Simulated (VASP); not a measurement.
# PbS: GW band gap, scheme by scheme

PbS, Fm-3m (no. 225), 2 atoms in the cell. PBE, GW; PAW potentials Pb_d_GW, S_GW (PBE set).

GW scheme: COHSEX; Iterations: 6; Orbital cutoff (eV): 300; Response cutoff (eV): 160; Empty bands, in units of the plane waves under the response cutoff: 1; Frequency points: 1.

## Input

INCAR.step1:
```
  PREC = Accurate
  ENCUT = 300
  ISMEAR = 0
  SIGMA = 0.05
  LASPH = T
  LREAL = F
  GGA = PE
  ALGO = Normal
  EDIFF = 1E-8
  NELM = 150
  LWAVE = T
  LCHARG = F
  KPAR = 4
```

INCAR.step2, as INCAR.step1 but for:
```
- ALGO = Normal
- NELM = 150
+ ALGO = Exact
+ NELM = 1
+ ISTART = 1
+ NBANDS = 248
+ LOPTICS = T
```

INCAR.step3:
```
  PREC = Accurate
  ENCUT = 300
  ISMEAR = 0
  SIGMA = 0.05
  LASPH = T
  LREAL = F
  GGA = PE
  ALGO = QPGW
  NBANDS = 248
  NBANDSGW = 21
  ENCUTGW = 160
  NOMEGA = 1
  PRECFOCK = Fast
  ISTART = 1
  LWAVE = F
  LCHARG = F
  NELMGW = 6
  LOPTICS = T
  LPEAD = T
  KPAR = 4
```

KPOINTS:
```
k-points
0
Gamma
  4 4 4
```

POSCAR:
```
PbS
1.0
    0.0000000000      2.9657500000      2.9657500000
    2.9657500000      0.0000000000      2.9657500000
    2.9657500000      2.9657500000      0.0000000000
Pb S
1 1
Direct
    0.0000000000      0.0000000000      0.0000000000
    0.5000000000      0.5000000000      0.5000000000
```

Commands (each step's output is kept before the next begins):
```
cat potpaw_PBE.64/Pb_d_GW/POTCAR potpaw_PBE.64/S_GW/POTCAR > POTCAR
cp INCAR.step1 INCAR
mpirun -np 4 vasp_std > vasp.out
cp INCAR.step2 INCAR
mpirun -np 4 vasp_std > vasp.out
cp INCAR.step3 INCAR
mpirun -np 4 vasp_std > vasp.out
```

## Result

- Quasiparticle gap on the mesh (eV): 1.41
- Gap of the starting point on the mesh (eV): 0.36
- Quasiparticle gap at the zone centre (eV): 8.89
- Starting gap at the zone centre (eV): 7.38
- Correction of the gap between the band edges on the mesh (eV): 1.05
- Shift of the valence top (eV): -2.63
- Shift of the conduction bottom (eV): -1.59
- Z of the valence top at the zone centre: 1.00

Levels near the gap:

| k point | band | start (eV) | quasiparticle (eV) |
|---|---|---|---|
| 0 0 0 | 8 | -2.26 | -5.45 |
| 0 0 0 | 9 | 1.61 | -1.20 |
| 0 0 0 | 10 | 1.61 | -1.20 |
| 0 0 0 | 11 | 1.61 | -1.20 |
| 0 0 0 | 12 | 8.99 | 7.69 |
| 0 0 0 | 13 | 8.99 | 7.69 |
| 0 0 0 | 14 | 8.99 | 7.69 |
| 0 0 0 | 15 | 10.50 | 9.11 |
| 0.5 0 0 | 8 | -5.08 | -8.79 |
| 0.5 0 0 | 9 | 2.00 | -0.87 |
| 0.5 0 0 | 10 | 2.00 | -0.87 |
| 0.5 0 0 | 11 | 3.78 | 1.15 |
| 0.5 0 0 | 12 | 4.14 | 2.55 |
| 0.5 0 0 | 13 | 5.74 | 4.14 |
| 0.5 0 0 | 14 | 5.74 | 4.14 |
| 0.5 0 0 | 15 | 12.45 | 11.33 |

Gap by iteration:

| iteration | gap (eV) |
|---|---|
| 1 | 1.17 |
| 2 | 1.39 |
| 3 | 1.41 |
| 4 | 1.50 |
| 5 | 1.47 |
| 6 | 1.41 |

Limits: spin-orbit coupling is left out, which can change the gap by several tenths of an eV or more with Pb; the mesh is coarse: the screening isn't converged, and the gap may still move by about 0.1 eV.

VASP 6.6.1 took 617 s on 4 cores (AMD EPYC 9R45 (Zen 5)), a shared host.
